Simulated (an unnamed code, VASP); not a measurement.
# Cu2O (Cuprite): VASP beside the unnamed code, part 2 of 2

Aim: how closely do two programs agree when they are given the same cell, functional and k mesh? The cell is taken from a series of runs on this material, whose earlier steps may have relaxed, scaled, displaced or heated it; both programs get it as it stands.

VASP 6.6.1 and the unnamed code.

So far: Set-up; VASP: zone-centre phonons, PBE with D3(BJ).

**3. The unnamed code: zone-centre phonons, PBE with D3(BJ)**

Level of this step: the unnamed code beside VASP: Kohn-Sham DFT, plane waves, PBE with D3(BJ) (unnamed code).

The unnamed code runs on its PAW soft_1 files.

The same cell, functional and mesh now go to the unnamed code, which takes its cutoff from its data sets.

input.yaml

```yaml
crystal:
  lattice:
    - [4.251929045, 0.0, 0.0]
    - [0.0, 4.251929045, 0.0]
    - [0.0, 0.0, 4.251929045]
  atoms:
    - { symbol: Cu, position: [0.25, 0.25, 0.25] }
    - { symbol: Cu, position: [0.25, 0.75, 0.75] }
    - { symbol: Cu, position: [0.75, 0.75, 0.25] }
    - { symbol: Cu, position: [0.75, 0.25, 0.75] }
    - { symbol: O, position: [0.0, 0.0, 0.0] }
    - { symbol: O, position: [0.5, 0.5, 0.5] }
kpoints:
  mp_grid: { grid: [8, 8, 8] }
hamiltonian:
  xc: pbe
  dispersion: d3bj
  pseudopotentials: { kind: paw, paw: { folder: soft_1 } }
scf:
  occupations: { method: fixed }
output:
  eigenvalues: true
phonons:
  method: dfpt
```

Run with:

```
$ dft run input.yaml --threads 8 --pin off --max-ram 16384MiB --backend cpu --events-out ev --progress --plain --runs-dir out
```

Numbers of over 12 decimals in the logs are rounded to 6 here.

What it wrote:

```text
Engine: dft, x86_64-unknown-linux-gnu
Pseudopotentials: kind: paw
Pseudopotential: Cu, paw, valence charge 19, recommended cutoff 420 eV (normal), soft_1/Cu.paw
Pseudopotential: O, paw, valence charge 6, recommended cutoff 420 eV (normal), soft_1/O.paw
Functional definition: PBE
  parameter kappa = 0.804
  parameter beta = 0.066725
  exchange = pbe_x(kappa = kappa, mu = beta*pi^2/3)
  correlation = pbe_c(beta = beta)
Crystal: 6 atoms, lattice volume = 76.870 Å³
Basis set: ecut = 420 eV, 1503 PW (Γ), exchange–correlation on 60×60×60 points (8 copies of the dense FFT grid, shifted against one another)
Bands: 53, of which v1, the nominal top of the filled ones, is band 44 counted from 1 (43 counted from 0)
Symmetry: 48 space group operations
k-points: 150 of 512 (irreducible under 2 space group operations, time reversal used)
Non-local potential: Cu, projectors of the file, l = 0: 3, l = 1: 2, l = 2: 3, l = 3: 1
Non-local potential: O, projectors of the file, l = 0: 2, l = 1: 2, l = 2: 1
PAW form: soft (Blöchl's): semilocal exchange-correlation on the pseudo side does not see the compensation charge
PAW one-centre angular grid: Cu, 590 points (default); XC on 64 Gauss nodes
PAW one-centre angular grid: O, 110 points (default); XC on 64 Gauss nodes
Initial density: superposition of atomic densities (chi_scale 0.1, normalization cell, long waves kept (reshape's long-wave potential 0.00 eV rms))
Initial wavefunctions: pseudopotential atomic-orbital guess
Functional: x = pbe(κ = 0.804, μ = 0.219515), c = pbe(β = 0.066725)
SCF iter   1: F=—  HF=-27634.901778 eV  |F-HF|=—  |Δ(HF+E_count)|=         —  Δρ=7.14e-2  dr2=1.90e0  ethr=3.10e-3  ⟨swp⟩=4.0  Hψ=21556  notcnv=0  defer=715
preconditioner: auto → Resta (q_TF=auto, 2.790 Å⁻¹)  ε∞=11.2  [insulator: Δε(μ)=0.573 eV  Ē_g=9.910 eV  n_scr=26 (ndim 8)  ℏωp=31.7 eV  f_vac=0.004  ε∞_Penn≈11.2]
SCF iter   2: F=—  HF=-27634.798906 eV  |F-HF|=—  |Δ(HF+E_count)|=   1.03e-1  Δρ=2.59e-2  dr2=1.55e-1  ethr=2.16e-3  ⟨swp⟩=2.1  Hψ=13466  notcnv=0  defer=892
SCF iter   3: F=—  HF=-27634.902874 eV  |F-HF|=—  |Δ(HF+E_count)|=   1.04e-1  Δρ=2.88e-2  dr2=3.48e-1  ethr=1.76e-4  ⟨swp⟩=2.0  Hψ=13826  notcnv=0  defer=1022
SCF iter   4: F=—  HF=-27634.920066 eV  |F-HF|=—  |Δ(HF+E_count)|=   1.72e-2  Δρ=2.47e-2  dr2=2.49e-1  ethr=1.76e-4  ⟨swp⟩=2.0  Hψ=16118  notcnv=0  defer=983
SCF iter   5: F=—  HF=-27634.851818 eV  |F-HF|=—  |Δ(HF+E_count)|=   6.82e-2  Δρ=3.17e-3  dr2=3.21e-3  ethr=1.76e-4  ⟨swp⟩=2.0  Hψ=11702  notcnv=0  defer=1022
SCF iter   6: F=—  HF=-27634.855299 eV  |F-HF|=—  |Δ(HF+E_count)|=   3.48e-3  Δρ=1.06e-3  dr2=6.95e-4  ethr=3.65e-6  ⟨swp⟩=2.0  Hψ=13651  notcnv=0  defer=1035
SCF iter   7: F=—  HF=-27634.855571 eV  |F-HF|=—  |Δ(HF+E_count)|=   2.72e-4  Δρ=2.19e-4  dr2=3.67e-5  ethr=7.90e-7  ⟨swp⟩=2.0  Hψ=11713  notcnv=0  defer=1035
SCF iter   8: F=—  HF=-27634.855594 eV  |F-HF|=—  |Δ(HF+E_count)|=   2.31e-5  Δρ=1.31e-4  dr2=7.46e-6  ethr=4.17e-8  ⟨swp⟩=2.0  Hψ=11378  notcnv=0  defer=452
SCF iter   9: F=—  HF=-27634.855599 eV  |F-HF|=—  |Δ(HF+E_count)|=   4.45e-6  Δρ=1.18e-5  dr2=9.15e-8  ethr=8.47e-9  ⟨swp⟩=2.0  Hψ=8519  notcnv=0  defer=452
SCF iter  10: F=—  HF=-27634.855599 eV  |F-HF|=—  |Δ(HF+E_count)|=   6.64e-8  Δρ=5.41e-6  dr2=1.87e-8  ethr=1.04e-10  ⟨swp⟩=2.0  Hψ=11345  notcnv=0  defer=452
SCF iter  11: F=—  HF=-27634.855599 eV  |F-HF|=—  |Δ(HF+E_count)|=   7.91e-9  Δρ=1.37e-6  dr2=1.30e-9  ethr=2.12e-11  ⟨swp⟩=2.0  Hψ=9028  notcnv=0  defer=452
SCF iter  12: F=-27634.855599 eV  HF=-27634.855599 eV  |F-HF|=1.46e-11  |Δ(HF+E_count)|=  3.57e-10  Δρ=4.13e-7  dr2=5.68e-11  ethr=1.00e-12  ⟨swp⟩=9.9  Hψ=42481  notcnv=0
SCF 1 converged in 12 iterations: F = -27634.855599 eV  dr2 = 5.68e-11
  greatest PAW one-centre occupation: 1.000 electrons in one spin orbital (limit 2), on the Cu atom at site 3 (counted from 0), in its partial waves of l = 0
DFPT response loops at Γ: preconditioner auto → Resta (q_TF=auto, 2.790 Å⁻¹)  ε∞=10.5 (no band partly filled); β = 1.00, the filter's whole step (`scf.mixing.beta` (0.50) is not read by the response loops at its default; to damp them type it under 1.00, their step now; it binds the ground state too); Broyden in place of MSR1
SCF converged after 12 iterations
Free energy (F): -27634.855599 eV
Harris-Foulkes:  -27634.855599 eV  (|F-HF|=1.46e-11)
Internal energy: -27634.855599 eV  (E = F + TS)
E sigma→0 (E₀):  -27634.855599 eV
Fermi energy:    10.831490 eV
--- Per-component energies (eV) ---
  E_band       = -1847.101311
  E_kinetic    = 1376.463262
  E_local      = -21519.956729  (includes V_loc(G=0)·N_el)
  E_nonlocal   = 3688.194949
  E_hartree    = 9106.007053
  E_xc         = -412.183748
  E_vxc        = -529.719468  (∫ρ·V_xc dr)
  E_paw        = -7598.011062  (= ΣΔE_a)
  E_vpaw       = -3074.104302  (= ΣTr[D̂ρ^β])
  E_aug_tail   = 0.005850  (compensation charges beyond the density's cutoff)
  E_ewald      = -12273.512429
  E_disp       = -1.862745  (pairwise vdW)
  E_smearing   = -0.000000  (= −TS)
  E_closure    = -0.000000  (closes the sum)
  Σ components = -27634.855599   (vs F -27634.855599, Δ=0.00e0)
--- Band table (eV; the first three rows and the last of 150) ---
  k-point 0: bands = [... 40 lower, 9.2651, 10.8315, 10.8315, 10.8315, 11.3747, 12.0253, 12.0253, 18.7729, ... 5 higher]
  k-point 1: bands = [... 40 lower, 9.2494, 10.2322, 10.7924, 10.7924, 11.5111, 12.2815, 12.6657, 18.4426, ... 5 higher]
  k-point 2: bands = [... 40 lower, 9.2675, 9.4492, 10.6808, 10.6808, 11.9002, 12.9501, 13.4124, 17.8095, ... 5 higher]
  k-point 149: bands = [... 40 lower, 9.8391, 10.2586, 10.2586, 10.2586, 13.2467, 13.2467, 13.2467, 15.7200, ... 5 higher]
--- Phonons (Γ-DFPT): 2 representative perturbations + reference, on 150 of 512 k-points (Σ response iterations 8) ---
  k mesh reduced under 2 symmetry operations, with k and −k counted as one. Each operation leaves every solved perturbation unchanged. A smaller set is not used because it would not reduce the number of displacements times k-points to solve
  ASR residual: 2.355e-4 → 0.000e0 eV/Å²; symmetrization residual: 3.061e-6 eV/Å²
  pairwise dispersion correction: d3bj (s6 = 1.0, s8 = 0.7875, a1 = 0.4289, a2_bohr = 4.4407), with the weights of each atom's references fixed at the reference crystal's, and the forces and stress that the weights' published response gives there kept as a pressure on the atom's counted neighbours (hamiltonian.dispersion)
  ASR residual per site (eV/Å²): 1.55e-4 1.55e-4 1.55e-4 1.55e-4 2.35e-4 2.35e-4
  Γ frequencies (cm⁻¹): 0.00 0.00 0.00 67.27 67.27 67.27 89.37 89.37 142.51 142.51 142.51 356.26 521.82 521.82 521.82 640.98 640.98 640.98
  non-analytic LO–TO correction: not included (Born effective charges unavailable; polar crystals: no LO–TO splitting at Γ)
```

Elapsed: 1.8 min, on 8 threads of AMD EPYC (Zen 3), shared host; peak memory 2 GiB.

In the SCF lines HF is the Harris–Foulkes energy and dr2 the Hartree energy of the density residual, in eV; the loop may stop once dr2 is under the threshold and the program's other checks hold. Hψ counts applications of the Hamiltonian.

**4. Differences**

Known differences besides the potentials themselves: fixed occupations in the unnamed code, narrow Gaussian smearing in VASP; the data sets hold 88 valence electrons in the unnamed code (on its PAW soft_1 files) and 56 in VASP; the cutoff is 420 eV in the unnamed code and 600 eV in VASP; the unnamed code takes the dispersion share of the force constants at frozen C6 weights, VASP differentiates the full forces; VASP uses finite displacements, the unnamed code perturbation theory. Total energies have different zeros and are not compared.

The two programs side by side:

| quantity | unnamed code | VASP | difference |
| --- | --- | --- | --- |
| optical mode 1 to 3 (cm⁻¹) | 67.3 | 64.2 | +4.74 % |
| optical mode 4 to 5 (cm⁻¹) | 89.4 | 87.4 | +2.24 % |
| optical mode 6 to 8 (cm⁻¹) | 142.5 | 139.9 | +1.86 % |
| optical mode 9 (cm⁻¹) | 356.3 | 362.2 | -1.63 % |
| optical mode 10 to 12 (cm⁻¹) | 521.8 | 530.0 | -1.54 % |
| optical mode 13 to 15 (cm⁻¹) | 641.0 | 650.9 | -1.52 % |

Modes are paired by rising frequency, not by their patterns, so a pair may set unlike modes beside each other; they are those without the splitting of longitudinal modes.

**5. Results**

```yaml
r_m_s_difference_of_the_optical_zone_centre_modes_each_program_s_sorted_by_frequency_zone_centre_phonons_pbe_with_d3_bj: 6.2 cm⁻¹
difference_in_optical_mode_1_to_3_zone_centre_phonons_pbe_with_d3_bj: +4.7 %
```

The r.m.s. difference of the optical zone-centre modes, each program's sorted by frequency is 6.2 cm⁻¹ (zone-centre phonons, PBE with D3(BJ)). The data sets hold unlike numbers of valence electrons (88 in the unnamed code and 56 in VASP), so part of the differences may come from the potentials. Among the rows given in per cent, the largest difference of the zone-centre phonons, PBE with D3(BJ) pair is in optical mode 1 to 3, +4.7 %. How closely two codes agree says nothing of how well the functional describes the real material.

[Lines on the potential files, build, host, timing and source positions are cut from VASP's logs without a mark.]

[Logs are printed without paths, hosts, clocks, repeated set-up lines and the standing remarks that a program may print on its own settings, such as how far it seeks lower states.]

[Hosts, paths, dates, database ids (printed as entryN), source tags and the programs' standing remarks are cut or masked in the printed files.]

[VASP runs that did not converge can be left out without a line of their own.]
